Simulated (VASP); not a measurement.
# TaW in VASP: reference runs

How does TaW come out in PBE? The cell is run as given.

Program: VASP 6.6.1. These are calculated values, not measurements. Logs are shortened: lines on timing, memory, paths and dates and some standing lists are left out, and cuts for length are marked.

## 1. The undisturbed slab

The cell holds a slab with vacuum, 6 atoms: a = 2.816 Å, b = 2.816 Å, c = 26.303 Å, α = 90.00°, β = 90.00°, γ = 110.04°.

## 2. Single point, PBE (the (0 0 1) slab of TaW, cut from the database cell, not relaxed)

Contents of INCAR:

```
ALGO = Normal ; DIPOL = 0.5 0.5 0.500
EDIFF = 1E-7 ; ENCUT = 520
GGA = PE ; IDIPOL = 3
ISIF = 2 ; ISMEAR = -1
LASPH = True ; LCHARG = False
LDIPOL = True ; LREAL = False
LWAVE = False ; NBANDS = 46
NELM = 100 ; PREC = Accurate
SIGMA = 0.05
```

Contents of KPOINTS:

```
k-points
0
Gamma
  10 10 1
```

Contents of POSCAR:

```
TaW
1.0
    2.8156310853      0.0000000000      0.0000000000
   -0.9649541523      2.6451166123      0.0000000000
    0.0000000000      0.0000000000     26.3034960250
W Ta
3 3
Direct
    0.5000000000      0.5000000000      0.2851332003
    0.5000000000      0.5000000000      0.4570266401
    0.5000000000      0.5000000000      0.6289200798
    0.0000000000      0.0000000000      0.3710799202
    0.0000000000      0.0000000000      0.5429733599
    0.0000000000      0.0000000000      0.7148667997
```

Potentials or basis: VASP PAW PBE potentials, release 64 (W_sv, Ta_pv).

Command:

```sh
$ cat potpaw_PBE.64/W_sv/POTCAR potpaw_PBE.64/Ta_pv/POTCAR > POTCAR
$ mpirun -np 1 vasp_std > vasp.out
```

OUTCAR:

```text
EDIFF = 1E-7
   ENCUT = 520
   GGA = PE
   ISIF = 2
   ISMEAR = -1
   LASPH = True
   LREAL = False
   NELM = 100
   PREC = Accurate

 ion  position               nearest neighbor table
   1  0.500  0.500  0.285-   4 2.78   4 2.78   4 3.23   4 3.23
   2  0.500  0.500  0.457-   5 2.78   5 2.78   4 2.78   4 2.78   5 3.23   5 3.23   4 3.23   4 3.23

   3  0.500  0.500  0.629-   5 2.78   5 2.78   6 2.78   6 2.78   5 3.23   5 3.23   6 3.23   6 3.23

   4  0.000  0.000  0.371-   2 2.78   2 2.78   1 2.78   1 2.78   2 3.23   2 3.23   1 3.23   1 3.23

   5  0.000  0.000  0.543-   2 2.78   2 2.78   3 2.78   3 2.78   2 3.23   2 3.23   3 3.23   3 3.23

   6  0.000  0.000  0.715-   3 2.78   3 2.78   3 3.23   3 3.23

  LATTYP: Found a base centered orthorhombic cell.
 ALAT       =     3.2282575800
 B/A-ratio  =     1.4292697797
 C/A-ratio  =     8.1478925931

  Lattice vectors:

 A1 = (   2.8156310853,   0.0000000000,   0.0000000000)
 A2 = (  -0.9649541523,   2.6451166123,   0.0000000000)
 A3 = (   0.0000000000,   0.0000000000,  26.3034960250)

Analysis of symmetry for initial positions (statically):
=====================================================================
 Subroutine PRICEL returns:
 Original cell was already a primitive cell.

 Routine SETGRP: Setting up the symmetry group for a
 base centered orthorhombic supercell.

 Subroutine GETGRP returns: Found  4 space group operations
 (whereof  4 operations were pure point group operations)
 out of a pool of  8 trial point group operations.

The static configuration has the point symmetry C_2v.

Analysis of symmetry for dynamics (positions and initial velocities):
=====================================================================
 Subroutine PRICEL returns:
 Original cell was already a primitive cell.

 Routine SETGRP: Setting up the symmetry group for a
 base centered orthorhombic supercell.

 Subroutine GETGRP returns: Found  4 space group operations
 (whereof  4 operations were pure point group operations)
 out of a pool of  8 trial point group operations.

The dynamic configuration has the point symmetry C_2v.

 Subroutine INISYM returns: Found  4 space group operations
 (whereof  4 operations are pure point group operations),
 and found     1 'primitive' translations

----------------------------------------------------------------------------------------
[... 110 lines left out ...]
   TEBEG  =    0.0;   TEEND  =   0.0 temperature during run
   PSTRESS=    0.0 pullay stress
   NELECT =      75.0000    total number of electrons
   NUPDOWN=      -1.0000    fix difference up-down
   EMIN   =  10.00;   EMAX   =-10.00  energy-range for DOS
   EFERMI =   0.00;   METHOD = LEGACY
   ISMEAR =    -1;   SIGMA  =   0.05  broadening in eV -4-tet -1-fermi 0-gaus
   EFERMI_NEDOS =   21; number of points for ismear=-14 and -15
   IALGO  =     38    algorithm
   IMIX   =      4    mixing-type and parameters
     AMIX     =   0.40;   BMIX     =  1.00
     AMIX_MAG =   1.60;   BMIX_MAG =  1.00
  volume/ion in A,a.u.               =      32.65       220.33
  Fermi-wavevector in a.u.,A,eV,Ry     =   1.188732  2.246377 19.226167  1.413083
  Thomas-Fermi vector in A             =   2.324855
   LORBIT       =      0    0 simple, 1 ext, 2 COOP (PROOUT), +10 PAW based schemes
   GGA     = PE    functional components
   LHFCALC =     F    Hartree Fock is set to
   AEXX    =    0.0000 exact exchange contribution
   IVDW    =     0    specifies the selected vdW correction
   LEPSILON=     F    determine dielectric tensor
   LRPA    =     F    only Hartree local field effects (RPA)
 non-spin polarized calculation
  energy-cutoff  :      520.00
  volume of cell :      195.90
 maximum number of plane-waves:      5315
 NGX is ok and might be reduce to    24
   NGX = 11   NGY = 11   NGZ = 97

 dipolmoment           0.000000      0.000000      0.002260 electrons x Angstroem

 number of electron      75.0000005 magnetization

 dipolmoment           0.000000      0.000000     -0.003323 electrons x Angstroem

 Free energy of the ion-electron system (eV)
  ---------------------------------------------------
  ext. energy  EPLUGINS =         0.00000000
  ---------------------------------------------------
  free energy    TOTEN  =       -72.01044653 eV

  energy without entropy =      -71.96564370  energy(sigma->0) =      -71.98804511

 E-fermi :   1.9717     XC(G=0):  -7.5998

 val. band max:        1.9685350278   @ k =  -0.2000   0.2000   0.0000
 cond. band min:       1.9847173348   @ k =   0.0000   0.0000   0.0000
 fundamental gap:      0.0161823069
 Fermi energy:         1.9716974246

 k-point     1 :       0.0000    0.0000    0.0000
  band No.  band energies     occupation
      1     -71.7797      2.00000
      2     -71.5511      2.00000
      3     -71.4414      2.00000
      4     -36.1150      2.00000
      5     -35.8360      2.00000
      6     -35.7304      2.00000
[... 1165 lines left out ...]
     45       5.4180      0.00000
     46       5.8331      0.00000

 [... further k-points ...]

------------------------ aborting loop because EDIFF is reached ----------------------------------------

 vacuum level on the upper side and lower side of the slab       (xc-potential included)        -0.188        -0.102

  FORCE on cell =-STRESS in cart. coord.  units (eV):
  Direction    XX          YY          ZZ          XY          YZ          ZX
  --------------------------------------------------------------------------------------
  -------------------------------------------------------------------------------------
  Total       -3.3069248     -3.5140607     -0.2130023     -0.2838989      0.0000000      0.0000000
  in kB      -27.0458631    -28.7399358     -1.7420512     -2.3218822      0.0000000      0.0000000
  external PRESSURE =     -19.1759501 kB  Pullay stress =       0.0000000 kB

 VOLUME and BASIS-vectors are now :
 -----------------------------------------------------------------------------
  energy-cutoff  :      520.00
  volume of cell :      195.90
      direct lattice vectors                 reciprocal lattice vectors
     2.815631085  0.000000000  0.000000000     0.355160165  0.129564524  0.000000000
    -0.964954152  2.645116612  0.000000000     0.000000000  0.378055166  0.000000000
     0.000000000  0.000000000 26.303496025     0.000000000  0.000000000  0.038017760

 POSITION                                       TOTAL-FORCE (eV/Angst)
 -----------------------------------------------------------------------------------
      0.92534      1.32256      7.50000         0.000000      0.000000      0.374375
      0.92534      1.32256     12.02140         0.000000      0.000000      0.119781
      0.92534      1.32256     16.54280        -0.000000      0.000000      0.453005
      0.00000      0.00000      9.76070         0.000000      0.000000     -0.595362
      0.00000      0.00000     14.28210         0.000000      0.000000     -0.116828
      0.00000      0.00000     18.80350         0.000000      0.000000     -0.234972
 -----------------------------------------------------------------------------------
    total drift:                                0.000000      0.000000      0.000006

  FREE ENERGIE OF THE ION-ELECTRON SYSTEM (eV)
  ---------------------------------------------------
  free  energy   TOTEN  =       -72.0104465252 eV

  energy  without entropy=      -71.9656436966  energy(sigma->0) =      -71.98804511

 vacuum level on the upper side and lower side of the slab         6.596         6.701
```

OSZICAR:

```text
N       E                     dE             d eps       ncg     rms          rms(c)
DAV:   1     0.874779128925E+03    0.87478E+03   -0.45381E+04  3252   0.160E+03
DAV:   2    -0.368883030477E+02   -0.91167E+03   -0.89503E+03  3236   0.499E+02
DAV:   3    -0.754250626653E+02   -0.38537E+02   -0.37370E+02  3544   0.997E+01
[... 29 lines left out ...]
DAV:  33    -0.720104455581E+02   -0.21312E-05   -0.44568E-07  2770   0.220E-03    0.178E-03
DAV:  34    -0.720104460543E+02   -0.49621E-06   -0.60409E-08  2114   0.105E-03    0.131E-03
DAV:  35    -0.720104463849E+02   -0.33061E-06   -0.54207E-08  1990   0.721E-04    0.774E-04
DAV:  36    -0.720104464958E+02   -0.11092E-06   -0.46990E-08  1882   0.619E-04    0.363E-04
DAV:  37    -0.720104465252E+02   -0.29389E-07   -0.96079E-09  1714   0.335E-04
   1 F= -.72010447E+02 E0= -.71988045E+02  d E =-.448028E-01
```

stdout:

```text
POSCAR found type information on POSCAR W Ta
 POSCAR found :  2 types and       6 ions
 scaLAPACK will be used
 LDA part: xc-table for (Slater+PW92), standard interpolation
 POSCAR, INCAR and KPOINTS ok, starting setup
 FFT: planning ... GRIDC
 FFT: planning ... GRID_SOFT
 FFT: planning ... GRID
 WAVECAR not read
 entering main loop
```

It took 6.4 min on 1 thread of Intel Xeon 6975P-C (Granite Rapids), shared host; peak memory 0.46 GiB.

Results:

```
Free energy            : -72.0104 eV
Largest force          : 0.595 eV/Å
Band gap on the k mesh : none (metal or under the smearing width)
```

Forces on the atoms (eV/Å):
```
W    0.000  0.000  0.374
W    0.000  0.000  0.120
W    0.000  0.000  0.453
Ta   0.000  0.000 -0.595
Ta   0.000  0.000 -0.117
Ta   0.000  0.000 -0.235
```

Spin-orbit coupling is left out, which matters for the levels of Ta, W.
